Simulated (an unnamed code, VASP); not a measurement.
**NaH in two plane-wave programs**

Aim: how closely do two programs agree when they are given the same cell, functional and k mesh? The cell is a member of a volume series, scaled by 0.985 from a relaxed one, so a pressure remains.

Calculated with the unnamed code; plane waves, with VASP 6.6.1 beside it; single point at PBEsol and single point at r2SCAN.

## (1) Starting point

It takes space group Fm-3m (No. 225, cubic). The conventional cell has a = 4.766 Å, b = 4.766 Å, c = 4.766 Å, α = 90.00°, β = 90.00°, γ = 90.00°. Nearest to Na lie 6 H at 2.38 Å. Nearest to H lie 6 Na at 2.38 Å. Farther neighbours are not listed.

Structure file:

```
Na H
1.0
     0.00000    2.38308    2.38308
     2.38308    0.00000    2.38308
     2.38308    2.38308    0.00000
Na H
1 1
Cartesian
  0.0000 0.0000 0.0000
  2.3831 2.3831 2.3831
```

## (2) VASP: single point, PBEsol, volume scaled by 0.985

A single point gives forces, pressure and levels at one fixed geometry, so differences don't come from the geometry; what else differs is listed under the comparison.

Lines of VASP's logs that name or quote its potential files are left out.

The input asks for a relaxation, which ended at its first step since no free force or stress exceeded the threshold; so it serves as a single point.

File INCAR:

```
SYSTEM = NaH
PREC = Accurate
ENCUT = 500
EDIFF = 1E-06
NELM = 100
ISMEAR = 0
SIGMA = 0.03
LREAL = .FALSE.
ALGO = Normal
GGA = PS
NBANDS = 10
LORBIT = 11
LWAVE = .FALSE.
LCHARG = .FALSE.
KPAR = 4
IBRION = 2
NSW = 30
ISIF = 4
EDIFFG = -0.01
```

File POSCAR:

```
NaH
1.0
    0.0000000000      2.3830813553      2.3830813553
    2.3830813553      0.0000000000      2.3830813553
    2.3830813553      2.3830813553      0.0000000000
Na H
1 1
Direct
    0.0000000000      0.0000000000      0.0000000000
    0.5000000000      0.5000000000      0.5000000000
```

File KPOINTS:

```
Automatic mesh
0
Gamma
8 8 8
0 0 0
```

Potentials, in the order of the species: Na_pv and H (PBE family, release 64).

The run is started by

```console
mpirun -np 4 vasp_std
```

Numbers of over 12 decimals in the logs are rounded to 6 here.

Log:

```text
[banner, memory and clock lines left out]
running    4 mpi-ranks, on    1 nodes
 distrk:  each k-point on    1 cores,    4 groups
 distr:  one band on    1 cores,    1 groups

 POSCAR found type information on POSCAR NaH
 POSCAR found :  2 types and       2 ions
|                                                                             |
|               ----> ADVICE to this user running VASP <----                  |
|                                                                             |
|     You enforced a specific xc type in the INCAR file but a different       |
|     [... a line on the potential file left out ...]
|     I HOPE YOU KNOW WHAT YOU ARE DOING!                                     |
|                                                                             |

 LDA part: xc-table for (Slater+PW92), standard interpolation
 POSCAR, INCAR and KPOINTS ok, starting setup
 FFT: planning ... GRIDC
 FFT: planning ... GRID_SOFT
 FFT: planning ... GRID
 WAVECAR not read
 entering main loop
       N       E                     dE             d eps       ncg     rms          rms(c)
DAV:   1     0.305775135102E+02    0.30578E+02   -0.46389E+03   584   0.799E+02
DAV:   2    -0.441556778726E+01   -0.34993E+02   -0.34414E+02   598   0.179E+02
DAV:   3    -0.545921673993E+01   -0.10436E+01   -0.10423E+01   708   0.324E+01
DAV:   4    -0.546589552144E+01   -0.66788E-02   -0.66779E-02   686   0.255E+00
DAV:   5    -0.546595399027E+01   -0.58469E-04   -0.58468E-04   632   0.239E-01    0.294E+00
DAV:   6    -0.516643105285E+01    0.29952E+00   -0.30019E-01   710   0.365E+00    0.137E+00
DAV:   7    -0.508277394343E+01    0.83657E-01   -0.27390E-01   654   0.253E+00    0.320E-01
DAV:   8    -0.508506122468E+01   -0.22873E-02   -0.67926E-03   638   0.109E+00    0.638E-02
DAV:   9    -0.508507897549E+01   -0.17751E-04   -0.62829E-04   734   0.333E-01    0.172E-02
DAV:  10    -0.508506740805E+01    0.11567E-04   -0.34611E-05   662   0.461E-02    0.277E-03
DAV:  11    -0.508506800317E+01   -0.59512E-06   -0.12799E-06   658   0.708E-03
   1 F= -.50850680E+01 E0= -.50850680E+01  d E =-.508507E+01
 curvature:   0.00 expect dE= 0.000E+00 dE for cont linesearch  0.000E+00
 trial: gam= 0.00000 g(F)=  0.717E-62 g(S)=  0.159E-33 ort = 0.000E+00 (trialstep = 0.100E+01)
 search vector abs. value=  0.100E-09
 reached required accuracy - stopping structural energy minimisation
```

From OUTCAR (step 2):

```text
ion  position               nearest neighbor table
   1  0.000  0.000  0.000-
   2  0.500  0.500  0.500-

  LATTYP: Found a face centered cubic cell.
 ALAT       =     4.7661627106

 Subroutine GETGRP returns: Found 48 space group operations
 (whereof 48 operations were pure point group operations)

The static configuration has the point symmetry O_h .

 Found     29 irreducible k-points:

   k-points           NKPTS =     29   k-points in BZ     NKDIM =     29   number of bands    NBANDS=     10

   dimension x,y,z NGX =    28 NGY =   28 NGZ =   28
   dimension x,y,z NGXF=    56 NGYF=   56 NGZF=   56

   ENCUT  =  500.0 eV  36.75 Ry    6.06 a.u.   6.14  6.14  6.14*2*pi/ulx,y,z

   NELECT =       8.0000    total number of electrons

 k-points in reciprocal lattice and weights: Automatic mesh
   0.00000000  0.00000000  0.00000000       0.002
   0.12500000  0.00000000  0.00000000       0.016
   0.25000000  0.00000000  0.00000000       0.016
   0.37500000  0.00000000  0.00000000       0.016
   0.50000000  0.00000000  0.00000000       0.008
   0.12500000  0.12500000  0.00000000       0.012
   0.25000000  0.12500000  0.00000000       0.047
   0.37500000  0.12500000  0.00000000       0.047
   0.50000000  0.12500000  0.00000000       0.047
[...]
-0.37500000  0.50000000  0.12500000       0.023
  -0.25000000  0.50000000  0.25000000       0.012

 average (electrostatic) potential at core
       1 -48.5983       2 -33.6095

 E-fermi :  -0.7696

 k-point     1 :       0.0000    0.0000    0.0000
  band No.  band energies     occupation
      1     -22.8886      2.00000
      2     -22.8886      2.00000
      3     -22.8886      2.00000
      4      -4.8035      2.00000
      5       9.8243      0.00000
      6      14.7464      0.00000
      7      14.7464      0.00000
      8      14.7464      0.00000
      9      15.7982      0.00000
    ...

 k-point     2 :       0.1250    0.0000    0.0000
  band No.  band energies     occupation
      1     -22.9052      2.00000
      2     -22.8905      2.00000
      3     -22.8905      2.00000
      4      -4.5223      2.00000
      5       8.8527      0.00000
      6      12.1131      0.00000
      7      13.9751      0.00000
      8      13.9751      0.00000
      9      16.7214      0.00000
    ...

 k-point     3 :       0.2500    0.0000    0.0000
  band No.  band energies     occupation
      1     -22.9448      2.00000
      2     -22.8952      2.00000
      3     -22.8952      2.00000
      4      -3.7220      2.00000
      5       6.3437      0.00000
      6      10.6875      0.00000
      7      13.1739      0.00000
      8      13.1739      0.00000
      9      16.7037      0.00000
    ...

  Total        0.0567060      0.0567060      0.0567060     -0.0000000      0.0000000     -0.0000000
  in kB        3.3565480      3.3565480      3.3565480     -0.0000000      0.0000000     -0.0000000
  external PRESSURE =       3.3565480 kB  Pullay stress =       0.0000000 kB

  energy-cutoff  :      500.00
  volume of cell :       27.07
      direct lattice vectors                 reciprocal lattice vectors
     0.000000000  2.383081355  2.383081355    -0.209812392  0.209812392  0.209812392
     2.383081355  0.000000000  2.383081355     0.209812392 -0.209812392  0.209812392
     2.383081355  2.383081355  0.000000000     0.209812392  0.209812392 -0.209812392

 POSITION                                       TOTAL-FORCE (eV/Angst)
 -----------------------------------------------------------------------------------
      0.00000      0.00000      0.00000         0.000000     -0.000000      0.000000
      2.38308      2.38308      2.38308        -0.000000      0.000000     -0.000000
 -----------------------------------------------------------------------------------
    total drift:                               -0.000000     -0.000000     -0.000000

  FREE ENERGIE OF THE ION-ELECTRON SYSTEM (eV)
  ---------------------------------------------------
  free  energy   TOTEN  =        -5.0850680032 eV

  energy  without entropy=       -5.0850680032  energy(sigma->0) =       -5.08506800

 reached required accuracy - stopping structural energy minimisation

 total charge
# of ion       s       p       d       tot
------------------------------------------
    1        0.065   5.993   0.000   6.058
    2        0.506   0.001   0.000   0.506
--------------------------------------------------
tot          0.570   5.994   0.000   6.564

[... 3 further parts left out ...]
```

The run keeps the 48 symmetry operations of its start, so it cannot find a distortion of lower symmetry.

## (3) the unnamed code: single point, PBEsol, volume scaled by 0.985

The unnamed code runs on its default PAW (the set named soft_2) files.

The same cell, functional, mesh and smearing now go to the unnamed code, which takes its cutoff from its data sets.

File input.yaml:

```yaml
crystal:
  lattice:
    - [0.0, 2.38308136, 2.38308136]
    - [2.38308136, 0.0, 2.38308136]
    - [2.38308136, 2.38308136, 0.0]
  atoms:
    - { symbol: Na, position: [0.0, 0.0, 0.0] }
    - { symbol: H, position: [0.5, 0.5, 0.5] }
hamiltonian:
  xc: pbesol
  pseudopotentials: { kind: paw }
kpoints:
  mp_grid: { grid: [8, 8, 8] }
scf:
  occupations: { method: gaussian, width: 0.03 }
  n_extra_bands: 4
output:
  forces: true
  stress: true
  eigenvalues: true
```

The run is started by

```console
dft run input.yaml --threads 2 --pin off --max-ram 4608MiB --backend cpu --events-out ev --progress --plain --runs-dir out
```

Log:

```text
scf.n_extra_bands = 4 over 5 filled bands (N_el = 10.0): the run solves 9 bands
Engine: dft, aarch64-unknown-linux-gnu
Pseudopotentials: kind: paw
Pseudopotential: Na, paw, valence charge 9, recommended cutoff 420 eV (normal), Na.paw
Pseudopotential: H, paw, valence charge 1, recommended cutoff 420 eV (normal), H.paw
Functional definition: PBEsol
  exchange = pbesol_x
  correlation = pbesol_c
Crystal: 2 atoms, lattice volume = 27.067 Å³
Basis set: ecut = 420 eV, 531 PW (Γ), exchange–correlation on 48×48×48 points (8 copies of the dense FFT grid, shifted against one another)
Bands: 9, of which v1, the nominal top of the filled ones, is band 5 counted from 1 (4 counted from 0)
Symmetry: 48 space group operations
Space group: Fm-3m (ITA 225), of the structure as read, at distance tolerance 3.0e-5 Å
k-points: 29 of 512
Non-local potential: Na, projectors of the file, l = 0: 3, l = 1: 2, l = 2: 1
Non-local potential: H, projectors of the file, l = 0: 2, l = 1: 1
PAW form: soft (Blöchl's): semilocal exchange-correlation on the pseudo side does not see the compensation charge
PAW frozen core: Na, regenerated for the run's functional, and the local potential with it (the file was generated under x = pbe(κ = 0.804, μ = 0.219515), c = pbe(β = 0.066725))
PAW one-centre angular grid: Na, 110 points (default); XC on 64 Gauss nodes
PAW one-centre angular grid: H, 110 points (default); XC on 64 Gauss nodes
Initial density: superposition of atomic densities (neutral atoms: chi_scale 0, normalization atom), corrected by the library's trained network
Initial wavefunctions: pseudopotential atomic-orbital guess
Functional: x = pbesol(κ = 0.804, μ = 0.123457), c = pbesol(β = 0.046)
SCF iter   1: F=—  HF=-1491.914189 eV  |F-HF|=—  |Δ(HF+E_count)|=         —  Δρ=6.68e-3  dr2=1.03e-2  ethr=1.77e-3  ⟨swp⟩=5.8  Hψ=1739  notcnv=0
preconditioner: auto → none  [insulator: Δε(μ)=3.533 eV  Ē_g=11.196 eV  σ=0.030 eV  W_gap=1.00  n_scr=8 (ndim 8)  ℏωp=10.1 eV  f_vac=0.000  D(μ)=0.00/eV (n_scr^D=0)  ε∞_Penn≈1.8]
SCF iter   2: F=—  HF=-1491.910347 eV  |F-HF|=—  |Δ(HF+E_count)|=   3.84e-3  Δρ=1.95e-3  dr2=9.36e-4  ethr=1.03e-4  ⟨swp⟩=2.0  Hψ=580  notcnv=0
SCF iter   3: F=—  HF=-1491.910061 eV  |F-HF|=—  |Δ(HF+E_count)|=   2.85e-4  Δρ=9.26e-5  dr2=1.21e-6  ethr=9.36e-6  ⟨swp⟩=2.0  Hψ=290  notcnv=0
SCF iter   4: F=—  HF=-1491.910057 eV  |F-HF|=—  |Δ(HF+E_count)|=   4.08e-6  Δρ=2.93e-5  dr2=1.30e-7  ethr=1.21e-8  ⟨swp⟩=2.0  Hψ=298  notcnv=0
iter 5 did not close the SCF: its close was put off for the readings that it lacked (scf_convergence_deferred on its scf_iter line)
SCF iter   5: F=-1491.910058 eV  HF=-1491.910058 eV  |F-HF|=7.45e-10  |Δ(HF+E_count)|=   2.90e-7  Δρ=4.71e-6  dr2=5.26e-9  ethr=1.30e-9  ⟨swp⟩=3.0  Hψ=406  notcnv=0
SCF iter   6: F=-1491.910058 eV  HF=-1491.910058 eV  |F-HF|=1.32e-11  |Δ(HF+E_count)|=  1.83e-10  Δρ=3.47e-7  dr2=9.69e-12  ethr=5.26e-11  ⟨swp⟩=1.9  Hψ=784  notcnv=0
SCF 1 converged in 6 iterations: F = -1491.910058 eV  dr2 = 9.69e-12
  greatest PAW one-centre occupation: 0.999 electrons in one spin orbital (limit 2), on the Na atom at site 0 (counted from 0), in its partial waves of l = 0
SCF converged after 6 iterations
Free energy (F): -1491.910058 eV
Harris-Foulkes:  -1491.910058 eV  (|F-HF|=1.32e-11)
Internal energy: -1491.910058 eV  (E = F + TS)
E sigma→0 (E₀):  -1491.910058 eV
Fermi energy:    2.877373 eV
--- Per-component energies (eV) ---
  E_band       = -223.452801
  E_kinetic    = 133.994315
  E_local      = -1315.114545  (includes V_loc(G=0)·N_el)
  E_nonlocal   = 117.306562
  E_hartree    = 470.464932
  E_xc         = -47.267409
  E_vxc        = -61.218330  (∫ρ·V_xc dr)
  E_paw        = -253.789103  (= ΣΔE_a)
  E_vpaw       = -39.349853  (= ΣTr[D̂ρ^β])
  E_aug_tail   = -0.000838  (compensation charges beyond the density's cutoff)
  E_ewald      = -597.558665
  E_core_change = 0.054694  (= ΣΔE_core)
  E_smearing   = -0.000000  (= −TS)
  E_closure    = -0.000000  (closes the sum)
  Σ components = -1491.910058   (vs F -1491.910058, Δ=0.00e0)
--- Forces (eV/Å), atoms counted from 1 ---
  atom   1  Na    -0.00000000     0.00000000     0.00000000
  atom   2  H      0.00000000    -0.00000000     0.00000000
  max |Σ_I F_I| component: 1.33e-30 eV/Å
--- Stress (GPa, compression-positive) ---
        0.396362      -0.000000       0.000000
       -0.000000       0.396362       0.000000
        0.000000       0.000000       0.396362
  P = ⅓ Tr σ = 0.3964 GPa (3.964 kbar)
--- Band table (eV; the first three rows and the last of 29) ---
  k-point 0: bands = ["-48.8371", "-20.8771", "-20.8771", "-20.8771", "-2.7703", "11.8510", "16.7424", "16.7424", "16.7424"]
  k-point 1: bands = ["-48.8359", "-20.8937", "-20.8790", "-20.8790", "-2.4907", "10.8768", "14.1250", "15.9817", "15.9817"]
  k-point 2: bands = ["-48.8329", "-20.9332", "-20.8837", "-20.8837", "-1.6943", "8.3648", "12.7059", "15.1816", "15.1816"]
  k-point 28: bands = ["-48.8260", "-20.9451", "-20.9451", "-20.9170", "1.0616", "6.9699", "6.9699", "9.5385", "17.8226"]
```

Elapsed: 0.75 s, on 2 threads of Arm Neoverse N1, shared host; peak memory 0.23 GiB; 1.1 s of CPU time.

Reading the cycles: dr2 is the Hartree energy of the density residual (eV), the measure of convergence; HF is the Harris–Foulkes estimate of the energy, which meets the free energy F at convergence.

The run ends at a pressure of 0.40 GPa.

## (4) Comparison

Known differences besides the potentials themselves: the data sets hold 10 valence electrons in the unnamed code (default PAW (the set named soft_2) files) and 8 in VASP; the cutoff is 420 eV in the unnamed code and 500 eV in VASP; the unnamed code makes its cores anew for this functional, VASP keeps those of its PBE data sets; VASP leaves aspherical gradient terms in its spheres out (LASPH is not set), the unnamed code keeps them. Total energies have different zeros and are not compared.

The two programs side by side:

| quantity | unnamed code | VASP | difference |
| --- | --- | --- | --- |
| pressure (GPa) | 0.40 | 0.34 | +0.06 |
| pressure without the unnamed code's Pulay correction (GPa) | 0.33 | 0.34 | 0.00 |
| gap on the k mesh (eV) | 3.631 | 3.629 | +0.003 |

A gap on the mesh is an upper bound, since the band edges may lie between its points. The unnamed code's pressure holds a Pulay correction of 0.06 GPa; VASP's holds none.

## (5) VASP: single point, PBEsol, volume scaled by 1.015

A single point gives forces, pressure and levels at one fixed geometry, so differences don't come from the geometry; what else differs is listed under the comparison. The cell compared in this pair holds 27.89 Å³, against 27.07 Å³ for the pair before.

The input asks for a relaxation, which ended at its first step since no free force or stress exceeded the threshold; so it serves as a single point.

INCAR is that of step 2.

File POSCAR:

```
NaH
1.0
    0.0000000000      2.4070335266      2.4070335266
    2.4070335266      0.0000000000      2.4070335266
    2.4070335266      2.4070335266      0.0000000000
Na H
1 1
Direct
    0.0000000000      0.0000000000      0.0000000000
    0.5000000000      0.5000000000      0.5000000000
```

KPOINTS is that of step 2.

The run is started by

```console
mpirun -np 4 vasp_std
```

Log:

```text
[banner, memory and clock lines left out]
running    4 mpi-ranks, on    1 nodes
[...]
[... a notice as in an earlier step ...]

 LDA part: xc-table for (Slater+PW92), standard interpolation
 POSCAR, INCAR and KPOINTS ok, starting setup
[...]
entering main loop
       N       E                     dE             d eps       ncg     rms          rms(c)
DAV:   1     0.325864424289E+02    0.32586E+02   -0.44541E+03   588   0.806E+02
DAV:   2    -0.432618064409E+01   -0.36913E+02   -0.36495E+02   608   0.192E+02
DAV:   3    -0.545406506022E+01   -0.11279E+01   -0.11268E+01   704   0.329E+01
DAV:   4    -0.546239976509E+01   -0.83347E-02   -0.83339E-02   650   0.279E+00
[...]
DAV:   9    -0.508552940852E+01   -0.46616E-05   -0.65473E-04   732   0.336E-01    0.173E-02
DAV:  10    -0.508551819577E+01    0.11213E-04   -0.35382E-05   650   0.457E-02    0.285E-03
DAV:  11    -0.508551884474E+01   -0.64897E-06   -0.13182E-06   656   0.718E-03
   1 F= -.50855188E+01 E0= -.50855188E+01  d E =-.508552E+01
[...]
reached required accuracy - stopping structural energy minimisation
```

OUTCAR, selected parts (step 5):

```text
  Total       -0.0672388     -0.0672388     -0.0672388      0.0000000      0.0000000      0.0000000
  in kB       -3.8623704     -3.8623704     -3.8623704      0.0000000      0.0000000      0.0000000
  external PRESSURE =      -3.8623704 kB  Pullay stress =       0.0000000 kB

 POSITION                                       TOTAL-FORCE (eV/Angst)
 -----------------------------------------------------------------------------------
      0.00000      0.00000      0.00000         0.000000     -0.000000      0.000000
      2.40703      2.40703      2.40703         0.000000      0.000000     -0.000000
 -----------------------------------------------------------------------------------
    total drift:                               -0.000000     -0.000000     -0.000000

  FREE ENERGIE OF THE ION-ELECTRON SYSTEM (eV)
  ---------------------------------------------------
  free  energy   TOTEN  =        -5.0855188447 eV

  energy  without entropy=       -5.0855188447  energy(sigma->0) =       -5.08551884

[... 2 parts as in an earlier step ...]

[... 2 further parts left out ...]
[key lines of the parts left out:]
E-fermi :  -0.8023
```

## (6) the unnamed code: single point, PBEsol, volume scaled by 1.015

The same cell, functional, mesh and smearing now go to the unnamed code, which takes its cutoff from its data sets.

The cell is a member of a volume series, scaled by 1.015 from a relaxed one, so a pressure remains.

input.yaml, the sections that differ from step 3:

```yaml
crystal:
  lattice:
    - [0.0, 2.40703353, 2.40703353]
    - [2.40703353, 0.0, 2.40703353]
    - [2.40703353, 2.40703353, 0.0]
  atoms:
    - { symbol: Na, position: [0.0, 0.0, 0.0] }
    - { symbol: H, position: [0.5, 0.5, 0.5] }
output:
  forces: true
  stress: true
  eigenvalues: true
  write_density: true
  write_potential: true
  elf: true
  volumetric_format: npy
# hamiltonian, kpoints, scf: as in step 3
```

The run is started by

```console
dft run input.yaml --threads 2 --pin off --max-ram 4608MiB --backend cpu --events-out ev --progress --plain --runs-dir out
```

Log:

```text
[...]
Crystal: 2 atoms, lattice volume = 27.892 Å³
Basis set: ecut = 420 eV, 537 PW (Γ), exchange–correlation on 48×48×48 points (8 copies of the dense FFT grid, shifted against one another)
Bands: 9, of which v1, the nominal top of the filled ones, is band 5 counted from 1 (4 counted from 0)
Symmetry: 48 space group operations
[...]
k-points: 29 of 512
[...]
Free energy (F): -1491.910207 eV
[...]
Internal energy: -1491.910207 eV  (E = F + TS)
E sigma→0 (E₀):  -1491.910207 eV
Fermi energy:    2.696472 eV
[...]
--- Stress (GPa, compression-positive) ---
       -0.326219       0.000000       0.000000
        0.000000      -0.326219       0.000000
        0.000000       0.000000      -0.326219
  P = ⅓ Tr σ = -0.3262 GPa (-3.262 kbar)
--- Band table (eV; the first three rows and the last of 29) ---
[...]
[key lines of the parts left out:]
SCF converged after 6 iterations
```

Wall time 0.96 s (2 threads); peak memory 0.23 GiB.

The run ends at a pressure of -0.33 GPa.

## (7) Differences

Both answers:

| quantity | unnamed code | VASP | difference |
| --- | --- | --- | --- |
| pressure (GPa) | -0.33 | -0.39 | +0.06 |
| pressure without the unnamed code's Pulay correction (GPa) | -0.39 | -0.39 | 0.00 |
| gap on the k mesh (eV) | 3.585 | 3.582 | +0.003 |

A gap on the mesh is an upper bound, since the band edges may lie between its points. The unnamed code's pressure holds a Pulay correction of 0.06 GPa; VASP's holds none.

## (8) Other set-ups

Further runs change the set-up of one program: the unnamed code's method, potentials or start, or VASP's data sets, cutoff or form of LDA. The table gives the unnamed code less VASP for each quantity, since a change that brings one quantity closer may part another.

| run | pressure (GPa) | gap on the k mesh (eV) |
| --- | --- | --- |
| as above | 0.060 | 0.0025 |
| unnamed code's all-electron LAPW method | 0.055 | 0.0027 |

The further unnamed-code run took 2 s on 2 threads of Arm Neoverse N1, shared host.

[end of part 1 of 2]

[Lines on the potential files, build, host, timing and source positions are cut from VASP's logs without a mark.]

[Logs are printed without paths, hosts, clocks, repeated set-up lines and the standing remarks that a program may print on its own settings, such as how far it seeks lower states.]

[Hosts, paths, dates, database ids (printed as entryN), source tags and the programs' standing remarks are cut or masked in the printed files.]
